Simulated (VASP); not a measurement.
# LaBi (Fm-3m) in VASP: notebook

Runs on LaBi. Level: r2SCAN. Tasks: single point.

All numbers are computed with VASP 6.6.1; they aren't measurements. Logs are shortened: lines on timing, memory, paths and dates and some standing lists are left out, and cuts for length are marked.

## Step 1: The cell of the first run

It takes space group Fm-3m (No. 225, cubic). The conventional cell has a = 6.565 Å, b = 6.565 Å, c = 6.565 Å, α = 90.00°, β = 90.00°, γ = 90.00°. La (site symmetry m-3m) has 6 Bi at 3.28 Å within 4.3 Å. Bi (site symmetry m-3m) has 6 La at 3.28 Å within 4.3 Å.

## Step 2: Single point, r2SCAN

The input, POSCAR:

```
LaBi
1.0
    0.0000000000      3.2825000000      3.2825000000
    3.2825000000      0.0000000000      3.2825000000
    3.2825000000      3.2825000000      0.0000000000
La Bi
1 1
Direct
    0.0000000000      0.0000000000      0.0000000000
    0.5000000000      0.5000000000      0.5000000000
```

The input, INCAR.step1:

```
SYSTEM = LaBi
PREC = Accurate
ENCUT = 520
ISMEAR = 0
SIGMA = 0.1
LREAL = .FALSE.
LASPH = .TRUE.
NELM = 80
NBANDS = 20
GGA = PE
ALGO = Normal
EDIFF = 1E-4
LWAVE = .TRUE.
LCHARG = .FALSE.
```

The input, INCAR.step2:

```
SYSTEM = LaBi
PREC = Accurate
ENCUT = 520
EDIFF = 1E-6
ISMEAR = 0
SIGMA = 0.1
LREAL = .FALSE.
LASPH = .TRUE.
NELM = 80
ALGO = Normal
ISIF = 2
LWAVE = .FALSE.
LCHARG = .FALSE.
METAGGA = R2SCAN
LMIXTAU = .TRUE.
NBANDS = 20
ISTART = 1
```

The input, KPOINTS:

```
Automatic mesh
0
G
  6 6 6
  0 0 0
```

Potentials or basis: VASP PAW PBE potentials, release 64 (La, Bi_d).

Started as:

```bash
> cat potpaw_PBE.64/La/POTCAR potpaw_PBE.64/Bi_d/POTCAR > POTCAR
> cp INCAR.step1 INCAR
> mpirun -np 1 vasp_std > vasp.out
> cp INCAR.step2 INCAR
> mpirun -np 1 vasp_std > vasp.out
```

OUTCAR:

```text
SYSTEM = LaBi
   PREC = Accurate
   ENCUT = 520
   EDIFF = 1E-6
   ISMEAR = 0
   LREAL = .FALSE.
   LASPH = .TRUE.
   NELM = 80
   ISIF = 2
   METAGGA = R2SCAN
   ISTART = 1

 ion  position               nearest neighbor table
   1  0.000  0.000  0.000-   2 3.28   2 3.28   2 3.28   2 3.28   2 3.28   2 3.28
   2  0.500  0.500  0.500-   1 3.28   1 3.28   1 3.28   1 3.28   1 3.28   1 3.28

  LATTYP: Found a face centered cubic cell.
 ALAT       =     6.5650000000

  Lattice vectors:

 A1 = (   0.0000000000,   3.2825000000,   3.2825000000)
 A2 = (   3.2825000000,   0.0000000000,   3.2825000000)
 A3 = (   3.2825000000,   3.2825000000,   0.0000000000)

Analysis of symmetry for initial positions (statically):
=====================================================================
 Subroutine PRICEL returns:
 Original cell was already a primitive cell.

 Routine SETGRP: Setting up the symmetry group for a
 face centered cubic supercell.

 Subroutine GETGRP returns: Found 48 space group operations
 (whereof 48 operations were pure point group operations)
 out of a pool of 48 trial point group operations.

The static configuration has the point symmetry O_h .

Analysis of symmetry for dynamics (positions and initial velocities):
=====================================================================
 Subroutine PRICEL returns:
 Original cell was already a primitive cell.

 Routine SETGRP: Setting up the symmetry group for a
 face centered cubic supercell.

 Subroutine GETGRP returns: Found 48 space group operations
 (whereof 48 operations were pure point group operations)
 out of a pool of 48 trial point group operations.

The dynamic configuration has the point symmetry O_h .

 Subroutine INISYM returns: Found 48 space group operations
 (whereof 48 operations are pure point group operations),
 and found     1 'primitive' translations

----------------------------------------------------------------------------------------

                                     Primitive cell

  volume of cell :      70.7366

  direct lattice vectors                    reciprocal lattice vectors
     0.000000000  3.282500000  3.282500000    -0.152322925  0.152322925  0.152322925
     3.282500000  0.000000000  3.282500000     0.152322925 -0.152322925  0.152322925
     3.282500000  3.282500000  0.000000000     0.152322925  0.152322925 -0.152322925

  length of vectors
     4.642156018  4.642156018  4.642156018     0.263831045  0.263831045  0.263831045

  position of ions in fractional coordinates (direct lattice)
     0.000000000  0.000000000  0.000000000
     0.500000000  0.500000000  0.500000000

  ion indices of the primitive-cell ions
   primitive index   ion index
                 1           1
                 2           2

----------------------------------------------------------------------------------------

 KPOINTS: Automatic mesh

Automatic generation of k-mesh.
 Grid dimensions read from file:
 generate k-points for:    6    6    6

 Generating k-lattice:

  Cartesian coordinates                     Fractional coordinates (reciprocal lattice)
    -0.025387154  0.025387154  0.025387154     0.166666667  0.000000000  0.000000000
     0.025387154 -0.025387154  0.025387154     0.000000000  0.166666667  0.000000000
     0.025387154  0.025387154 -0.025387154     0.000000000  0.000000000  0.166666667

  Length of vectors
     0.043971841  0.043971841  0.043971841

  Shift w.r.t. Gamma in fractional coordinates (k-lattice)
     0.000000000  0.000000000  0.000000000

 Subroutine IBZKPT returns following result:
 ===========================================

 Found     16 irreducible k-points:

 Following reciprocal coordinates:
            Coordinates               Weight
  0.000000  0.000000  0.000000      1.000000
  0.166667  0.000000  0.000000      8.000000
  0.333333  0.000000  0.000000      8.000000
  0.500000  0.000000  0.000000      4.000000
  0.166667  0.166667  0.000000      6.000000
  0.333333  0.166667  0.000000     24.000000
[... 8 lines left out ...]
 -0.333333  0.333333  0.166667     24.000000
 -0.333333  0.500000  0.166667     12.000000
   k-points           NKPTS =     16   k-points in BZ     NKDIM =     16   number of bands    NBANDS=     20
   number of dos      NEDOS =    301   number of ions     NIONS =      2
   total plane-waves  NPLWV =  46656
   dimension x,y,z NGX =    36 NGY =   36 NGZ =   36
   dimension x,y,z NGXF=    72 NGYF=   72 NGZF=   72
   ions per type =               1   1
   NGX,Y,Z   is equivalent  to a cutoff of  12.89, 12.89, 12.89 a.u.
   NGXF,Y,Z  is equivalent  to a cutoff of  25.78, 25.78, 25.78 a.u.
 SYSTEM =  LaBi
   PREC   = accura    normal or accurate (medium, high low for compatibility)
   ISTART =      1    job   : 0-new  1-cont  2-samecut
   ICHARG =      0    charge: 1-file 2-atom 10-const
   ISPIN  =      1    spin polarized calculation?
   LNONCOLLINEAR =      F non collinear calculations
   LSORBIT =      F    spin-orbit coupling
   LASPH  =      T    aspherical Exc in radial PAW
   ENCUT  =  520.0 eV  38.22 Ry    6.18 a.u.   8.63  8.63  8.63*2*pi/ulx,y,z
   NELM   =     80;   NELMIN=  2; NELMDL=  0     # of ELM steps
   EDIFF  = 0.1E-05   stopping-criterion for ELM
   LREAL  =      F    real-space projection
   EDIFFG = 0.1E-04   stopping-criterion for IOM
   NSW    =      0    number of steps for IOM
   IBRION =     -1    ionic relax: 0-MD 1-quasi-New 2-CG
   NFREE  =      0    steps in history (QN), initial steepest desc. (CG)
   ISIF   =      2    stress and relaxation
   ISYM   =      2    0-nonsym 1-usesym 2-fastsym
   POTIM  = 0.5000    time-step for ionic-motion
   TEBEG  =    0.0;   TEEND  =   0.0 temperature during run
   PSTRESS=    0.0 pullay stress
   NELECT =      26.0000    total number of electrons
   NUPDOWN=      -1.0000    fix difference up-down
   EMIN   =  10.00;   EMAX   =-10.00  energy-range for DOS
   EFERMI =   0.00;   METHOD = LEGACY
   ISMEAR =     0;   SIGMA  =   0.10  broadening in eV -4-tet -1-fermi 0-gaus
   EFERMI_NEDOS =   21; number of points for ismear=-14 and -15
   IALGO  =     38    algorithm
   IMIX   =      4    mixing-type and parameters
     AMIX     =   0.40;   BMIX     =  1.00
     AMIX_MAG =   1.60;   BMIX_MAG =  1.00
  volume/ion in A,a.u.               =      35.37       238.68
  Fermi-wavevector in a.u.,A,eV,Ry     =   1.172694  2.216070 18.710871  1.375210
  Thomas-Fermi vector in A             =   2.309118
   LORBIT       =      0    0 simple, 1 ext, 2 COOP (PROOUT), +10 PAW based schemes
   METAGGA = R2SCAN    functional components
   LHFCALC =     F    Hartree Fock is set to
   AEXX    =    0.0000 exact exchange contribution
   IVDW    =     0    specifies the selected vdW correction
   LEPSILON=     F    determine dielectric tensor
   LRPA    =     F    only Hartree local field effects (RPA)
 non-spin polarized calculation
 Gauss-broadening in eV      SIGMA  =   0.10
  energy-cutoff  :      520.00
  volume of cell :       70.74
 maximum number of plane-waves:      1932
 NGX is ok and might be reduce to    36
   NGX = 17   NGY = 17   NGZ = 17

 number of electron      25.9999995 magnetization

 Free energy of the ion-electron system (eV)
  ---------------------------------------------------
  ext. energy  EPLUGINS =         0.00000000
  ---------------------------------------------------
  free energy    TOTEN  =       -90.85902575 eV

  energy without entropy =      -90.85857220  energy(sigma->0) =      -90.85879897

 E-fermi :   7.0047     XC(G=0): -10.1713

 val. band max:        6.8890130979   @ k =   0.5000   0.5000   0.0000
 cond. band min:       7.1499645408   @ k =   0.3333   0.3333   0.0000
 fundamental gap:      0.2609514429
 Fermi energy:         7.0047169153

 k-point     1 :       0.0000    0.0000    0.0000
  band No.  band energies     occupation
      1     -26.9759      2.00000
      2     -15.2724      2.00000
      3     -15.2724      2.00000
      4     -15.2144      2.00000
      5     -15.2144      2.00000
      6     -15.2144      2.00000
[... 12 lines left out ...]
     19       9.1139      0.00000
     20       9.5068      0.00000

 k-point     2 :       0.1667    0.0000    0.0000
  band No.  band energies     occupation
      1     -26.9715      2.00000
      2     -15.2783      2.00000
      3     -15.2783      2.00000
      4     -15.2144      2.00000
      5     -15.2127      2.00000
      6     -15.2127      2.00000
[... 12 lines left out ...]
     19       9.3385      0.00000
     20       9.5100      0.00000

 k-point     3 :       0.3333    0.0000    0.0000
  band No.  band energies     occupation
      1     -26.9626      2.00000
      2     -15.2904      2.00000
      3     -15.2904      2.00000
      4     -15.2144      2.00000
      5     -15.2089      2.00000
      6     -15.2089      2.00000
[... 12 lines left out ...]
     19       9.4450      0.00000
     20       9.5164      0.00000

 k-point     4 :       0.5000    0.0000    0.0000
  band No.  band energies     occupation
      1     -26.9581      2.00000
      2     -15.2966      2.00000
      3     -15.2966      2.00000
      4     -15.2145      2.00000
      5     -15.2069      2.00000
      6     -15.2069      2.00000
[... 12 lines left out ...]
     19       9.4736      0.00000
     20       9.5196      0.00000

 k-point     5 :       0.1667    0.1667    0.0000
  band No.  band energies     occupation
      1     -26.9702      2.00000
      2     -15.2843      2.00000
      3     -15.2709      2.00000
      4     -15.2155      2.00000
      5     -15.2115      2.00000
      6     -15.2115      2.00000
[... 12 lines left out ...]
     19       9.3236      0.00000
     20       9.5661      0.00000
[... 169 lines left out ...]
      6     -15.2008      2.00000
[... 12 lines left out ...]
     19       9.4586      0.00000
     20       9.8546      0.00000

 k-point    14 :       0.5000    0.3333    0.1667
  band No.  band energies     occupation
      1     -26.9582      2.00000
      2     -15.2870      2.00000
      3     -15.2727      2.00000
      4     -15.2144      2.00000
      5     -15.2073      2.00000
      6     -15.2047      2.00000
[... 12 lines left out ...]
     19       9.4504      0.00000
     20       9.5058      0.00000

 k-point    15 :      -0.3333    0.3333    0.1667
  band No.  band energies     occupation
      1     -26.9556      2.00000
      2     -15.2879      2.00000
      3     -15.2692      2.00000
      4     -15.2113      2.00000
      5     -15.2095      2.00000
      6     -15.2028      2.00000
[... 12 lines left out ...]
     19       9.4602      0.00000
     20       9.4828      0.00000

 k-point    16 :      -0.3333    0.5000    0.1667
  band No.  band energies     occupation
      1     -26.9551      2.00000
      2     -15.2801      2.00000
      3     -15.2594      2.00000
      4     -15.2150      2.00000
      5     -15.2059      2.00000
      6     -15.2008      2.00000
[... 12 lines left out ...]
     19       9.4585      0.00000
     20       9.5090      0.00000

------------------------ aborting loop because EDIFF is reached ----------------------------------------

  FORCE on cell =-STRESS in cart. coord.  units (eV):
  Direction    XX          YY          ZZ          XY          YZ          ZX
  --------------------------------------------------------------------------------------
  -------------------------------------------------------------------------------------
  Total        1.0280631      1.0280631      1.0280631     -0.0000000     -0.0000000      0.0000000
  in kB       23.2855308     23.2855308     23.2855308     -0.0000000     -0.0000000      0.0000000
  external PRESSURE =      23.2855308 kB  Pullay stress =       0.0000000 kB

 VOLUME and BASIS-vectors are now :
 -----------------------------------------------------------------------------
  energy-cutoff  :      520.00
  volume of cell :       70.74
      direct lattice vectors                 reciprocal lattice vectors
     0.000000000  3.282500000  3.282500000    -0.152322925  0.152322925  0.152322925
     3.282500000  0.000000000  3.282500000     0.152322925 -0.152322925  0.152322925
     3.282500000  3.282500000  0.000000000     0.152322925  0.152322925 -0.152322925

 POSITION                                       TOTAL-FORCE (eV/Angst)
 -----------------------------------------------------------------------------------
      0.00000      0.00000      0.00000         0.000000      0.000000      0.000000
      3.28250      3.28250      3.28250        -0.000000      0.000000     -0.000000
 -----------------------------------------------------------------------------------
    total drift:                                0.000000     -0.000000      0.000000

  FREE ENERGIE OF THE ION-ELECTRON SYSTEM (eV)
  ---------------------------------------------------
  free  energy   TOTEN  =       -90.8590257476 eV

  energy  without entropy=      -90.8585721967  energy(sigma->0) =      -90.85879897
```

Run time: 2.1 min. Hardware: 1 thread of AMD EPYC 7R13 (Zen 3), shared host; peak memory 0.2 GiB.

What came out:

| Item | Value |
| --- | --- |
| Free energy | -90.8590 eV |
| Pressure | 2.3 GPa |
| Band gap on the k mesh | zero (band 13 reaches 7.17 eV, above the bottom of band 14 at 6.89 eV) |

Levels at points of the mesh, in eV from the Fermi level:
| k point | band 11 | band 12 | band 13 | band 14 | band 15 | band 16 |
| --- | --- | --- | --- | --- | --- | --- |
| (0.00, 0.00, 0.00) | 0.16 | 0.16 | 0.16 | 1.39 | 1.39 | 1.39 |
| (0.50, 0.00, 0.00) | -3.47 | -1.86 | -1.86 | 2.01 | 2.24 | 2.24 |
| (0.50, 0.50, 0.00) | -1.81 | -0.44 | -0.44 | -0.12 | 2.29 | 2.31 |

Caveat: the PAW data sets were made with another functional, which shifts forces and pressure a little; spin-orbit coupling is left out, which moves the levels of the heavy elements.

(Continued in part 2 of 2.)
